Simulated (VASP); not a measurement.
A run of VASP 6.6.1 is set up as follows.

File INCAR:

```
SYSTEM = ThP
ALGO = Normal ; EDIFF = 1E-6
EDIFFG = -0.005 ; ENCUT = 600
IBRION = 2 ; ISIF = 3
ISMEAR = 0 ; IVDW = 13
LASPH = .TRUE. ; LCHARG = .FALSE.
LMIXTAU = .TRUE. ; LREAL = .FALSE.
LWAVE = .FALSE. ; METAGGA = R2SCAN
NELM = 80 ; NSW = 40
PREC = Accurate ; SIGMA = 0.05
VDW_A1 = 0.51559235 ; VDW_A2 = 5.77342911
VDW_S6 = 1.0 ; VDW_S8 = 0.6018749
```

The input KPOINTS:

```
k-points
0
G
  8 8 8
  0 0 0
```

POSCAR

```
ThP
1.0
    0.0000000000      2.9120000000      2.9120000000
    2.9120000000      0.0000000000      2.9120000000
    2.9120000000      2.9120000000      0.0000000000
Th P
1 1
Direct
    0.5000000000      0.5000000000      0.5000000000
    0.0000000000      0.0000000000      0.0000000000
```

Potentials or basis: VASP PAW PBE potentials, release 64 (Th, P).

The run is started by

```bash
$ cat potpaw_PBE.64/Th/POTCAR potpaw_PBE.64/P/POTCAR > POTCAR
$ mpirun -np 1 vasp_std > vasp.out
```

What does it give for the band gap on the k mesh?

None (metal or under the smearing width).

Predict the relaxed volume.

25.04 Å³/atom.

Step by step:
```csv
step,energy change (eV),largest force (eV/Å),pressure (GPa),volume (Å³)
1,0.0000,0.0000,1.73,49.39
2,0.0071,0.0000,-2.73,51.32
3,-0.0037,0.0000,0.00,50.09
```

Caveat: the PAW data sets were made with another functional, which shifts forces and pressure a little; spin-orbit coupling is left out, which moves the levels of the heavy elements; pairwise dispersion overbinds metals, which lowers pressure and volume. Zero-point motion and thermal expansion aren't in these numbers.

The r2SCAN+D4 cell relaxation behind this (2 atoms in its input) took 2.5 min of wall time on one MPI rank of Intel Xeon 6975P-C (Granite Rapids). The host was shared with other jobs, which can slow a run.
